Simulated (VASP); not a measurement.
# WSeS in VASP: a series of runs, part 2 of 2

VASP 6.6.1.

## (4) Single point, PBE+D3(BJ) (layers slid over each other, then relaxed in part)

Input file INCAR:

```
SYSTEM = WSeS
ALGO = Normal
DIPOL = 0.5 0.5 0.387
EDIFF = 1E-6
ENCUT = 400
GGA = PE
GGA_COMPAT = .FALSE.
IDIPOL = 3
ISIF = 2
ISMEAR = 0
IVDW = 12
LASPH = .TRUE.
LCHARG = .TRUE.
LDIPOL = .TRUE.
LELF = .TRUE.
LREAL = .FALSE.
LVACPOTAV = .TRUE.
LVHAR = .TRUE.
LWAVE = .FALSE.
NBANDS = 35
NELM = 120
NELMDL = -8
PREC = Accurate
SIGMA = 0.05
```

Input file KPOINTS:

```
k-points
0
G
  9 9 1
  0 0 0
```

Input file POSCAR:

```
WSeS
1.0
    3.2216032673      0.0000000000      0.0000000000
   -1.6108016337      2.7899902704      0.0000000000
    0.0000000000      0.0000000000     24.0207153933
Se W S
2 2 2
Direct
    0.6666666667      0.3333333333      0.1873383006
    1.3333333333      0.6666666667      0.4477966548
    0.3333333333      0.6666666667      0.2588372183
    1.0000000000      1.0000000000      0.5191766903
    0.6666666667      0.3333333333      0.3229479476
    1.3333333333      0.6666666667      0.5834022317
```

Potentials or basis: VASP PAW PBE potentials, release 64 (Se, W_sv, S).

Launch:

```sh
cat potpaw_PBE.64/Se/POTCAR potpaw_PBE.64/W_sv/POTCAR potpaw_PBE.64/S/POTCAR > POTCAR
mpirun -np 1 vasp_std > vasp.out
```

OUTCAR:

```text
SYSTEM = WSeS
   EDIFF = 1E-6
   ENCUT = 400
   GGA = PE
   ISIF = 2
   ISMEAR = 0
   IVDW = 12
   LASPH = .TRUE.
   LREAL = .FALSE.
   NELM = 120
   NELMDL = -8
   PREC = Accurate
 IVDW          = 12

 ion  position               nearest neighbor table
   1  0.667  0.333  0.187-   3 2.53   3 2.53   3 2.53
   2  0.333  0.667  0.448-   4 2.53   4 2.53   4 2.53
   3  0.333  0.667  0.259-   5 2.41   5 2.41   5 2.41   1 2.53   1 2.53   1 2.53
   4  0.000  0.000  0.519-   6 2.42   6 2.42   6 2.42   2 2.53   2 2.53   2 2.53
   5  0.667  0.333  0.323-   3 2.41   3 2.41   3 2.41
   6  0.333  0.667  0.583-   4 2.42   4 2.42   4 2.42

  LATTYP: Found a hexagonal cell.
 ALAT       =     3.2216032673
 C/A-ratio  =     7.4561370226

  Lattice vectors:

 A1 = (   3.2216032673,   0.0000000000,   0.0000000000)
 A2 = (  -1.6108016337,   2.7899902704,   0.0000000000)
 A3 = (   0.0000000000,   0.0000000000,  24.0207153933)

Analysis of symmetry for initial positions (statically):
=====================================================================
 Subroutine PRICEL returns:
 Original cell was already a primitive cell.

 Routine SETGRP: Setting up the symmetry group for a
 hexagonal supercell.

 Subroutine GETGRP returns: Found  6 space group operations
 (whereof  6 operations were pure point group operations)
 out of a pool of 24 trial point group operations.

The static configuration has the point symmetry C_3v.

Analysis of symmetry for dynamics (positions and initial velocities):
=====================================================================
 Subroutine PRICEL returns:
 Original cell was already a primitive cell.

 Routine SETGRP: Setting up the symmetry group for a
 hexagonal supercell.

 Subroutine GETGRP returns: Found  6 space group operations
 (whereof  6 operations were pure point group operations)
 out of a pool of 24 trial point group operations.

The dynamic configuration has the point symmetry C_3v.

 Subroutine INISYM returns: Found  6 space group operations
 (whereof  6 operations are pure point group operations),
 and found     1 'primitive' translations

----------------------------------------------------------------------------------------

                                     Primitive cell

  volume of cell :     215.9040

  direct lattice vectors                    reciprocal lattice vectors
     3.221603267  0.000000000  0.000000000     0.310404453  0.179212095  0.000000000
    -1.610801634  2.789990270  0.000000000     0.000000000  0.358424189  0.000000000
     0.000000000  0.000000000 24.020715393     0.000000000  0.000000000  0.041630733

  length of vectors
     3.221603267  3.221603267 24.020715393     0.358424189  0.358424189  0.041630733

  position of ions in fractional coordinates (direct lattice)
     0.666666667  0.333333333  0.187338301
     0.333333333  0.666666667  0.447796655
     0.333333333  0.666666667  0.258837218
     0.000000000  0.000000000  0.519176690
     0.666666667  0.333333333  0.322947948
     0.333333333  0.666666667  0.583402232

  ion indices of the primitive-cell ions
   primitive index   ion index
                 1           1
                 2           2
                 3           3
                 4           4
                 5           5
                 6           6

----------------------------------------------------------------------------------------

[... 39 lines left out ...]
   number of dos      NEDOS =    301   number of ions     NIONS =      6
   total plane-waves  NPLWV =  92160
   dimension x,y,z NGX =    24 NGY =   24 NGZ =  160
   dimension x,y,z NGXF=    48 NGYF=   48 NGZF=  320
   ions per type =               2   2   2
   NGX,Y,Z   is equivalent  to a cutoff of  12.38, 12.38, 11.07 a.u.
   NGXF,Y,Z  is equivalent  to a cutoff of  24.77, 24.77, 22.15 a.u.
 SYSTEM =  WSeS
   PREC   = accura    normal or accurate (medium, high low for compatibility)
   ISTART =      0    job   : 0-new  1-cont  2-samecut
   ICHARG =      2    charge: 1-file 2-atom 10-const
   ISPIN  =      1    spin polarized calculation?
   LNONCOLLINEAR =      F non collinear calculations
   LSORBIT =      F    spin-orbit coupling
   LASPH  =      T    aspherical Exc in radial PAW
   ENCUT  =  400.0 eV  29.40 Ry    5.42 a.u.   5.25  5.25 39.17*2*pi/ulx,y,z
   NELM   =    120;   NELMIN=  2; NELMDL= -8     # of ELM steps
   EDIFF  = 0.1E-05   stopping-criterion for ELM
   LREAL  =      F    real-space projection
   EDIFFG = 0.1E-04   stopping-criterion for IOM
   NSW    =      0    number of steps for IOM
   IBRION =     -1    ionic relax: 0-MD 1-quasi-New 2-CG
   NFREE  =      0    steps in history (QN), initial steepest desc. (CG)
   ISIF   =      2    stress and relaxation
   ISYM   =      2    0-nonsym 1-usesym 2-fastsym
   POTIM  = 0.5000    time-step for ionic-motion
   TEBEG  =    0.0;   TEEND  =   0.0 temperature during run
   PSTRESS=    0.0 pullay stress
   NELECT =      52.0000    total number of electrons
   NUPDOWN=      -1.0000    fix difference up-down
   EMIN   =  10.00;   EMAX   =-10.00  energy-range for DOS
   EFERMI =   0.00;   METHOD = LEGACY
   ISMEAR =     0;   SIGMA  =   0.05  broadening in eV -4-tet -1-fermi 0-gaus
   EFERMI_NEDOS =   21; number of points for ismear=-14 and -15
   IALGO  =     38    algorithm
   IMIX   =      4    mixing-type and parameters
     AMIX     =   0.40;   BMIX     =  1.00
     AMIX_MAG =   1.60;   BMIX_MAG =  1.00
  volume/ion in A,a.u.               =      35.98       242.83
  Fermi-wavevector in a.u.,A,eV,Ry     =   1.018566  1.924810 14.115719  1.037476
  Thomas-Fermi vector in A             =   2.152030
   LORBIT       =      0    0 simple, 1 ext, 2 COOP (PROOUT), +10 PAW based schemes
   GGA     = PE    functional components
   LHFCALC =     F    Hartree Fock is set to
   AEXX    =    0.0000 exact exchange contribution
   IVDW    =    12    specifies the selected vdW correction
   LEPSILON=     F    determine dielectric tensor
   LRPA    =     F    only Hartree local field effects (RPA)
 non-spin polarized calculation
 Gauss-broadening in eV      SIGMA  =   0.05
  energy-cutoff  :      400.00
  volume of cell :      215.90
 maximum number of plane-waves:      3945
 NGX is ok and might be reduce to    24
   NGX = 11   NGY = 11   NGZ = 79

 dipolmoment           0.000000      0.000000     -0.000028 electrons x Angstroem

 number of electron      52.0000001 magnetization

 dipolmoment           0.000000      0.000000      0.069414 electrons x Angstroem

 Free energy of the ion-electron system (eV)
  ---------------------------------------------------
  ext. energy  EPLUGINS =         0.00000000
  ---------------------------------------------------
  free energy    TOTEN  =       -45.14440968 eV

  energy without entropy =      -45.14440968  energy(sigma->0) =      -45.14440968

 E-fermi :   1.6870     XC(G=0):  -6.1469

 val. band max:        1.2459016822   @ k =   0.0000   0.0000   0.0000
 cond. band min:       2.2730981165   @ k =   0.3333   0.3333   0.0000
 fundamental gap:      1.0271964342
 Fermi energy:         1.6870096538

 k-point     1 :       0.0000    0.0000    0.0000
  band No.  band energies     occupation
      1     -73.5193      2.00000
      2     -72.8315      2.00000
      3     -37.7727      2.00000
      4     -37.6138      2.00000
      5     -37.6138      2.00000
      6     -37.0826      2.00000
[... 445 lines left out ...]
     34       6.3040      0.00000
     35       6.7288      0.00000

------------------------ aborting loop because EDIFF is reached ----------------------------------------

 Edisp (eV)   -2.31866

 E8    (eV) :    -1.0378

  FORCE on cell =-STRESS in cart. coord.  units (eV):
  Direction    XX          YY          ZZ          XY          YZ          ZX
  --------------------------------------------------------------------------------------
  -------------------------------------------------------------------------------------
  Total      -0.00438    -0.00438     0.11905     0.00000    -0.00000     0.00000
  in kB      -0.03250    -0.03250     0.88347     0.00000    -0.00000     0.00000
  external pressure =        0.27 kB  Pullay stress =        0.00 kB

 VOLUME and BASIS-vectors are now :
 -----------------------------------------------------------------------------
  energy-cutoff  :      400.00
  volume of cell :      215.90
      direct lattice vectors                 reciprocal lattice vectors
     3.221603267  0.000000000  0.000000000     0.310404453  0.179212095  0.000000000
    -1.610801634  2.789990270  0.000000000     0.000000000  0.358424189  0.000000000
     0.000000000  0.000000000 24.020715393     0.000000000  0.000000000  0.041630733

 POSITION                                       TOTAL-FORCE (eV/Angst)
 -----------------------------------------------------------------------------------
      1.61080      0.93000      4.50000         0.000000     -0.000000     -0.046863
     -0.00000      1.85999     10.75640         0.000000      0.000000     -0.047721
     -0.00000      1.85999      6.21746         0.000000     -0.000000      0.039035
      0.00000      0.00000     12.47100        -0.000000     -0.000000      0.045262
      1.61080      0.93000      7.75744         0.000000      0.000000      0.004804
     -0.00000      1.85999     14.01374        -0.000000      0.000000      0.005483
 -----------------------------------------------------------------------------------
    total drift:                                0.000000     -0.000000     -0.000205

  FREE ENERGIE OF THE ION-ELECTRON SYSTEM (eV)
  ---------------------------------------------------
  free  energy   TOTEN  =       -47.4630652224 eV

  energy  without entropy=      -47.4630652224  energy(sigma->0) =      -47.46306522

 vacuum level on the upper side and lower side of the slab         6.897         5.500
```

Run time: 4.4 min. Hardware: 1 thread of Intel Xeon 8259CL, shared host; peak memory 0.33 GiB.

Results:

* Free energy: -47.4631 eV
* Largest force: 0.048 eV/Å
* Band gap on the k mesh: 1.03 eV (least direct gap 1.11 eV)
* Dispersion energy per atom: -0.386 eV

Forces in eV/Å, atoms in the order of the input:
```
Se   0.000  0.000 -0.047
Se   0.000  0.000 -0.048
W    0.000  0.000  0.039
W    0.000  0.000  0.045
S    0.000  0.000  0.005
S    0.000  0.000  0.005
```

Levels at points of the mesh, in eV from the valence-band top:
| k point | band 22 | band 23 | band 24 | band 25 | band 26 | band 27 | band 28 | band 29 | band 30 | band 31 |
| --- | --- | --- | --- | --- | --- | --- | --- | --- | --- | --- |
| (0.00, 0.00, 0.00) | -2.00 | -1.32 | -1.32 | -0.72 | 0.00 | 2.16 | 2.16 | 2.44 | 2.44 | 2.88 |

Caveat: the cell differs from its parent crystal (layers slid over each other, then relaxed in part); spin-orbit coupling is left out, which moves the levels of the heavy elements.

## (5) Overview

```tsv
cell	gap on the mesh (eV)	largest force (eV/Å)
as given, atomic positions A	1.16	0.05
as given, atomic positions B	1.11	0.05
as given, atomic positions C	1.03	0.05
```

Alike in all rows: task single point; level PBE+D3(BJ); potentials or basis VASP PAW PBE potentials, release 64 (Se, W_sv, S); no spin polarisation; k mesh 9 × 9 × 1; cutoff (eV) 400; smearing gaussian 0.05 eV.

Caveats: spin-orbit coupling is left out, which moves the levels of the heavy elements.

Total energies depend on the potentials used, so only differences within one code and one set of settings carry meaning.
